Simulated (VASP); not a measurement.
**Driving VASP from ASE on Bismuth**

Do ASE scripts that read Bismuth from different structure formats give one answer, and do several routes find one equilibrium volume? All runs use LDA. Left out of this account: 1 further run (fields: a reference on another mesh). The start is a cell from a database of measured crystal structures.

Calculated with VASP 6.6.1; LDA; plane waves and PAW (Bi_d).

Report form: the programs' logs are mostly left out.

**1. Starting point**

Symmetry: R-3m, No. 166, trigonal system. Conventional cell: a = 4.546 Å, b = 4.546 Å, c = 11.862 Å, α = 90.00°, β = 90.00°, γ = 120.00°. Nearest to Bi lie 3 Bi at 3.07 Å.

**2. Self-consistent run (LDA, through ASE)**

A single point through ASE, with the structure read from an extended xyz file.

Input file run.py:

```python
import numpy as np
from ase.calculators.vasp import Vasp
from ase.io import read
from ase.dft.bandgap import bandgap

atoms = read('Bi.xyz')

calc = Vasp(
    xc='lda',
    pp='LDA',
    prec='Accurate',
    encut=400,
    ediff=1e-06,
    nelm=100,
    ismear=-1,
    sigma=0.05,
    lreal=False,
    algo='Normal',
    nbands=21,
    lorbit=11,
    lwave=False,
    lcharg=False,
    kpar=2,
    isif=2,
    pp_version='64',
    setups={'Bi': '_d'},
    kpts=(10, 10, 10),
    gamma=True,
    txt='vasp.out',
)
atoms.calc = calc

print("energy (eV):", round(atoms.get_potential_energy(), 6))
print("Fermi level (eV):", round(calc.get_fermi_level(), 4))
print("forces (eV/A):")
print(np.round(atoms.get_forces(), 4))
print("stress (GPa, Voigt, tension positive):", np.round(atoms.get_stress() * 160.21766, 3))
gap, p1, p2 = bandgap(calc, direct=False)
print("gap on the mesh (eV):", round(gap, 4))
```

Input file Bi.xyz:

```xyz
2
Lattice="2.2730000000 1.3123171619 3.9540000000 -2.2730000000 1.3123171619 3.9540000000 0.0000000000 -2.6246343237 3.9540000000" Properties=species:S:1:pos:R:3 pbc="T T T"
Bi     0.0000000000      0.0000000000      2.7744031800
Bi     0.0000000000      0.0000000001      9.0875968200
```

Potentials, in the order of the species: Bi_d (LDA family, release 64).

Run with:

```bash
$ export ASE_VASP_COMMAND="mpirun -np 2 vasp_std"
$ python run.py
```

Elapsed: 27 s, on 2 MPI ranks of Intel Xeon Platinum 8259CL at 2.50GHz (Skylake/Cascade Lake), shared host; peak memory 0.4 GiB; 48 s of CPU time.

Numbers from this step:

```
SCF cycles              : 10
electrons               : 30
bands                   : 21
irreducible k-points    : 116
symmetry operations     : 12
free energy (TOTEN)     : -9.107 eV
energy at zero smearing : -9.107 eV
Fermi energy            : 5.994 eV
pressure                : -1.817 GPa
metallic                : yes
```

Force by atom:

```tsv
atom	x (eV/Å)	y (eV/Å)	z (eV/Å)	size
Bi1	0.0000	0.0000	0.0538	0.0538
Bi2	0.0000	0.0000	-0.0538	0.0538
```

The pressure is -1.82 GPa and the largest force 0.054 eV/Å, so the cell is not at a minimum at these settings.

**3. Self-consistent run (LDA, through ASE), try 2**

System of this step: Bismuth. Symmetry: R-3m, No. 166, trigonal system. The conventional cell has a = 4.546 Å, b = 4.546 Å, c = 11.862 Å, α = 90.00°, β = 90.00°, γ = 120.00°. Bi has 3 Bi at 3.07 Å nearest.

The single point through ASE, with the structure read from a CIF with its space group. The file expands to the conventional cell of 6 atoms, on a 5×5×2 mesh.

Edit run.py of step 2 so:

```diff
@@ -5,3 +5,3 @@
 
-atoms = read('Bi.xyz')
+atoms = read('Bi.cif')
 
@@ -18,3 +18,3 @@
     algo='Normal',
-    nbands=21,
+    nbands=55,
     lorbit=11,
@@ -26,3 +26,3 @@
     setups={'Bi': '_d'},
-    kpts=(10, 10, 10),
+    kpts=(5, 5, 2),
     gamma=True,
```

Input file Bi.cif:

```cif
data_Bi
_cell_length_a 4.54600000
_cell_length_b 4.54600000
_cell_length_c 11.86200000
_cell_angle_alpha 90.00000000
_cell_angle_beta 90.00000000
_cell_angle_gamma 120.00000000
_space_group_name_H-M_alt 'R-3m'
_space_group_name_Hall '-R 3 2"'
_space_group_IT_number 166
loop_
_space_group_symop_operation_xyz
'x,y,z'
'-x,-y,-z'
'-y,x-y,z'
'y,-x+y,-z'
'-x+y,-x,z'
'x-y,x,-z'
'y,x,-z'
'-y,-x,z'
'x-y,-y,-z'
'-x+y,y,z'
'-x,-x+y,-z'
'x,x-y,z'
'x+2/3,y+1/3,z+1/3'
'-x+2/3,-y+1/3,-z+1/3'
'-y+2/3,x-y+1/3,z+1/3'
'y+2/3,-x+y+1/3,-z+1/3'
'-x+y+2/3,-x+1/3,z+1/3'
'x-y+2/3,x+1/3,-z+1/3'
'y+2/3,x+1/3,-z+1/3'
'-y+2/3,-x+1/3,z+1/3'
'x-y+2/3,-y+1/3,-z+1/3'
'-x+y+2/3,y+1/3,z+1/3'
'-x+2/3,-x+y+1/3,-z+1/3'
'x+2/3,x-y+1/3,z+1/3'
'x+1/3,y+2/3,z+2/3'
'-x+1/3,-y+2/3,-z+2/3'
'-y+1/3,x-y+2/3,z+2/3'
'y+1/3,-x+y+2/3,-z+2/3'
'-x+y+1/3,-x+2/3,z+2/3'
'x-y+1/3,x+2/3,-z+2/3'
'y+1/3,x+2/3,-z+2/3'
'-y+1/3,-x+2/3,z+2/3'
'x-y+1/3,-y+2/3,-z+2/3'
'-x+y+1/3,y+2/3,z+2/3'
'-x+1/3,-x+y+2/3,-z+2/3'
'x+1/3,x-y+2/3,z+2/3'
loop_
_atom_site_label
_atom_site_type_symbol
_atom_site_symmetry_multiplicity
_atom_site_Wyckoff_symbol
_atom_site_fract_x
_atom_site_fract_y
_atom_site_fract_z
_atom_site_occupancy
Bi1 Bi 6 c 0.0000000000 0.0000000000 0.2338900000 1
```

The job ended after 35 s (2 MPI ranks; peak memory 0.43 GiB; 60 s of CPU time).

The gap is read on the k-mesh alone, so it is an upper bound where the band edges lie off the mesh. The gap is under twice the smearing width, so the edge states are partly filled and the run can't tell a small gap from a semimetal.

This step gave:

| Quantity | Value |
| --- | --- |
| SCF cycles | 12 |
| electrons | 90 |
| bands | 55 |
| irreducible k-points | 10 |
| free energy (TOTEN) | -27.42 eV |
| energy at zero smearing | -27.41 eV |
| Fermi energy | 5.871 eV |
| pressure | -1.919 GPa |
| metallic | no |
| valence top at k | 0.2, 0.2, 0.5 |
| conduction bottom at k | 0.4, 0, 0.5 |
| least direct gap at k | 0.4, 0, 0.5 |
| gap on the k-mesh | 0.08030 eV |
| least direct gap on the k-mesh | 0.1997 eV |

Force by atom:

```tsv
atom	x (eV/Å)	y (eV/Å)	z (eV/Å)	size
Bi1	0.0000	0.0000	-0.0773	0.0773
Bi2	0.0000	0.0000	0.0773	0.0773
Bi3	0.0000	0.0000	-0.0773	0.0773
Bi4	0.0000	0.0000	0.0773	0.0773
Bi5	0.0000	0.0000	-0.0773	0.0773
Bi6	0.0000	0.0000	0.0773	0.0773
```

The energy lies -15.02 meV an atom from the first script, since this cell and mesh sample the zone at other points.

**4. Relaxing cell and atoms (LDA, through ASE)**

System of this step: Bismuth. Symmetry: R-3m, No. 166, trigonal system. Conventional cell: a = 4.546 Å, b = 4.546 Å, c = 11.862 Å, α = 90.00°, β = 90.00°, γ = 120.00°. Nearest to Bi lie 3 Bi at 3.07 Å.

The start need not lie at this functional's minimum. ISIF = 3 frees volume, shape and positions, and EDIFFG sets the threshold on forces and stress at which the search stops.

Edit run.py of step 3 so:

```diff
@@ -3,3 +3,2 @@
 from ase.io import read
-from ase.dft.bandgap import bandgap
 
@@ -18,3 +17,3 @@
     algo='Normal',
-    nbands=55,
+    nbands=21,
     lorbit=11,
@@ -23,6 +22,9 @@
     kpar=2,
-    isif=2,
+    ibrion=2,
+    nsw=60,
+    isif=3,
+    ediffg=-0.01,
     pp_version='64',
     setups={'Bi': '_d'},
-    kpts=(5, 5, 2),
+    kpts=(10, 10, 10),
     gamma=True,
@@ -37,3 +39,5 @@
 print("stress (GPa, Voigt, tension positive):", np.round(atoms.get_stress() * 160.21766, 3))
-gap, p1, p2 = bandgap(calc, direct=False)
-print("gap on the mesh (eV):", round(gap, 4))
+print("cell (A, degrees):", np.round(atoms.cell.cellpar(), 4))
+print("volume (A^3):", round(atoms.get_volume(), 4))
+print("positions:")
+print(np.round(atoms.get_scaled_positions(), 5))
```

Input file Bi.cif:

```cif
data_Bi
_cell_length_a 4.74582146
_cell_length_b 4.74582146
_cell_length_c 4.74582146
_cell_angle_alpha 57.23338684
_cell_angle_beta 57.23338684
_cell_angle_gamma 57.23338684
_space_group_name_H-M_alt 'P1'
_space_group_name_Hall 'P 1'
_space_group_IT_number 1
loop_
_space_group_symop_operation_xyz
'x,y,z'
loop_
_atom_site_label
_atom_site_type_symbol
_atom_site_symmetry_multiplicity
_atom_site_Wyckoff_symbol
_atom_site_fract_x
_atom_site_fract_y
_atom_site_fract_z
_atom_site_occupancy
Bi1 Bi 1 a 0.2338900000 0.2338900000 0.2338900000 1
Bi2 Bi 1 a 0.7661100000 0.7661100000 0.7661100000 1
```

Elapsed: 3.8 min, on 2 MPI ranks; peak memory 0.44 GiB; 6.7 min of CPU time.

The run keeps the 12 symmetry operations of its start, so it cannot find a distortion of lower symmetry.

Step by step:

```tsv
step	energy less that of the first step (eV)	largest force (eV/Å)	pressure (GPa)	volume (Å³)
1	0.0000	0.0538	-1.82	70.77
2	-0.0107	0.3075	1.20	66.74
3	-0.0156	0.2163	0.04	68.13
4	-0.0194	0.1506	0.05	67.84
5	-0.0234	0.0225	0.12	67.00
6	-0.0234	0.0036	0.15	67.08
7	-0.0238	0.0282	-0.27	67.47
8	-0.0238	0.0193	-0.19	67.36
9	-0.0242	0.0053	-0.10	67.26
10	-0.0242	0.0025	-0.10	67.21
11	-0.0242	0.0080	0.04	67.05
12	-0.0242	0.0058	0.00	67.14
```

```tsv
conventional cell, symmetrised	before	after	change
a (Å)	4.546	4.498	-1.0 %
b (Å)	4.546	4.498	-1.0 %
c (Å)	11.862	11.494	-3.1 %
volume (Å³/atom)	35.38	33.57	-5.1 %
```

The atoms that moved most (Å, as changes of fractional coordinates times the final cell):

```tsv
atom	dx	dy	dz	length
Bi1	0.032	0.017	0.012	0.038
Bi2	-0.032	-0.017	-0.012	0.038
```

Final coordinates:

```xyz
2
Lattice="4.6284 -0.0369 -0.0256 2.4739 3.9119 -0.0256 2.4739 1.3498 3.6718" Properties=species:S:1:pos:R:3 pbc="T T T"
Bi    2.2713    1.2392    0.8587
Bi    7.3049    3.9855    2.7618
```

This step gave:

- electrons: 30
- bands: 21
- irreducible k-points: 116
- free energy (TOTEN): -9.132 eV
- energy at zero smearing: -9.131 eV
- Fermi energy: 6.605 eV
- pressure: -0.004380 GPa
- metallic: yes
- SCF cycles over all ionic steps: 78

It ends with a largest force of 0.006 eV/Å and a pressure of 0.00 GPa.

**5. Equation of state by an ASE loop (LDA)**

An ASE loop scales the volume and fits the energies, which gives the bulk modulus from energies alone.

Input file run.py:

```python
import numpy as np
from ase.calculators.vasp import Vasp
from ase.io import read
from ase.eos import EquationOfState
from ase.units import GPa

atoms = read('Bi.cif')

calc = Vasp(
    xc='lda',
    pp='LDA',
    prec='Accurate',
    encut=400,
    ediff=1e-06,
    nelm=100,
    ismear=-1,
    sigma=0.05,
    lreal=False,
    algo='Normal',
    nbands=21,
    lorbit=11,
    lwave=False,
    lcharg=False,
    kpar=2,
    isif=2,
    pp_version='64',
    setups={'Bi': '_d'},
    kpts=(10, 10, 10),
    gamma=True,
    txt='vasp.out',
)
atoms.calc = calc

cell, volumes, energies = atoms.get_cell(), [], []
for x in [0.94, 0.96, 0.98, 1.0, 1.02, 1.04, 1.06]:
    atoms.set_cell(cell * x ** (1 / 3), scale_atoms=True)
    volumes.append(atoms.get_volume())
    energies.append(atoms.get_potential_energy())
    print(f"{x:.2f}  V = {volumes[-1]:.4f} A^3  E = {energies[-1]:.6f} eV")
v0, e0, b0 = EquationOfState(volumes, energies, eos="birchmurnaghan").fit()
print(f"V0 = {v0:.4f} A^3  E0 = {e0:.6f} eV  B0 = {b0 / GPa:.2f} GPa")
```

Bi.cif is that of step 4.

It took 3.5 min on 2 MPI ranks; peak memory 0.41 GiB; 6.2 min of CPU time.

This step gave:

```yaml
bulk_modulus: 52.67 GPa
equilibrium_volume_of_the_fit: 34.15 Å³/atom
```

The fitted volume lies +1.73 % from the relaxed one.

**6. Relaxation driven by ASE (LDA)**

Here ASE drives the relaxation and calls VASP for forces and stress at each step.

Input file run.py:

```python
import numpy as np
from ase.calculators.vasp import Vasp
from ase import Atoms
from ase.optimize import BFGS
from ase.filters import FrechetCellFilter

atoms = Atoms(['Bi', 'Bi'],
              cell=[[2.273, 1.31231716, 3.954], [-2.273, 1.31231716, 3.954], [0.0, -2.62463432, 3.954]],
              scaled_positions=[[0.23389, 0.23389, 0.23389], [0.76611, 0.76611, 0.76611]],
              pbc=True)

calc = Vasp(
    xc='lda',
    pp='LDA',
    prec='Accurate',
    encut=400,
    ediff=1e-06,
    nelm=100,
    ismear=-1,
    sigma=0.05,
    lreal=False,
    algo='Normal',
    nbands=21,
    lorbit=11,
    lwave=False,
    lcharg=False,
    kpar=2,
    isif=2,
    pp_version='64',
    setups={'Bi': '_d'},
    kpts=(10, 10, 10),
    gamma=True,
    txt='vasp.out',
)
atoms.calc = calc

BFGS(FrechetCellFilter(atoms)).run(fmax=0.02, steps=30)
print("cell (A, degrees):", np.round(atoms.cell.cellpar(), 4))
print("volume (A^3):", round(atoms.get_volume(), 4))
print("energy (eV):", round(atoms.get_potential_energy(), 6))
print("Fermi level (eV):", round(calc.get_fermi_level(), 4))
print("forces (eV/A):")
print(np.round(atoms.get_forces(), 4))
print("stress (GPa, Voigt, tension positive):", np.round(atoms.get_stress() * 160.21766, 3))
```

Elapsed: 5.8 min, on 2 MPI ranks; peak memory 0.39 GiB; 10 min of CPU time.

Numbers from this step:

* optimizer steps: 9
* volume after bfgs: 33.50 Å³/atom

**7. Side by side**

```
                                                run  atoms      mesh  energy (eV/atom)  pressure (GPa)
      ASE, structure read from an extended xyz file      2  10×10×10          -4.55330          -1.817
ASE, structure read from a CIF with its space group      6     5×5×2          -4.56833          -1.919
```

**8. Total energy, forces and stress (LDA, through ASE), changed input**

A single point gives energy, forces and stress at these settings. Some settings are moved from the usual, to see what they do.

Edit run.py of step 6 so:

```diff
@@ -3,4 +3,3 @@
 from ase import Atoms
-from ase.optimize import BFGS
-from ase.filters import FrechetCellFilter
+from ase.dft.bandgap import bandgap
 
@@ -15,3 +14,3 @@
     prec='Accurate',
-    encut=400,
+    encut=450,
     ediff=1e-06,
@@ -30,3 +29,3 @@
     setups={'Bi': '_d'},
-    kpts=(10, 10, 10),
+    kpts=(2, 2, 2),
     gamma=True,
@@ -36,5 +35,2 @@
 
-BFGS(FrechetCellFilter(atoms)).run(fmax=0.02, steps=30)
-print("cell (A, degrees):", np.round(atoms.cell.cellpar(), 4))
-print("volume (A^3):", round(atoms.get_volume(), 4))
 print("energy (eV):", round(atoms.get_potential_energy(), 6))
@@ -44 +40,3 @@
 print("stress (GPa, Voigt, tension positive):", np.round(atoms.get_stress() * 160.21766, 3))
+gap, p1, p2 = bandgap(calc, direct=False)
+print("gap on the mesh (eV):", round(gap, 4))
```

Elapsed: 5.4 s, on 2 MPI ranks; peak memory 0.3 GiB; 7.5 s of CPU time.

The run converged; its settings lie outside those of the reference runs, so its numbers are set aside.

Settings moved from the usual: k-mesh = 2×2×2 and ENCUT = 450.

**9. Results**

```yaml
energy_ase_structure_read_from_an_extended_xyz_file: -4.55330 eV/atom
energy_ase_structure_read_from_a_cif_with_its_space_group: -4.56833 eV/atom
volume_from_vasp_s_own_relaxation: 33.57 Å³/atom
volume_from_the_fit_of_the_ase_volume_loop: 34.15 Å³/atom
volume_from_bfgs_in_ase: 33.50 Å³/atom
```

With the structure read from a CIF with its space group, ASE's run differs from the first script by -15.0 meV an atom, on the larger cell and its own mesh. The routes to the equilibrium volume agree within 1.96 %. VASP's relaxation keeps the plane waves of its start, while ASE starts VASP afresh at each cell, and a loop at fixed shape can't relax anything but the volume.

[Lines on the potential files, build, host, timing and source positions are cut from VASP's logs without a mark.]

[Logs are printed without paths, hosts, clocks, repeated set-up lines and the standing remarks that a program may print on its own settings, such as how far it seeks lower states.]

[Hosts, paths, dates, database ids (printed as entryN), source tags and the programs' standing remarks are cut or masked in the printed files.]

[A measured line is paired with the nearest computed mode of its activity, which favours agreement.]

[In band tables of VASP the shares of atoms and orbitals are scaled to a sum of 1 inside the atoms' spheres.]
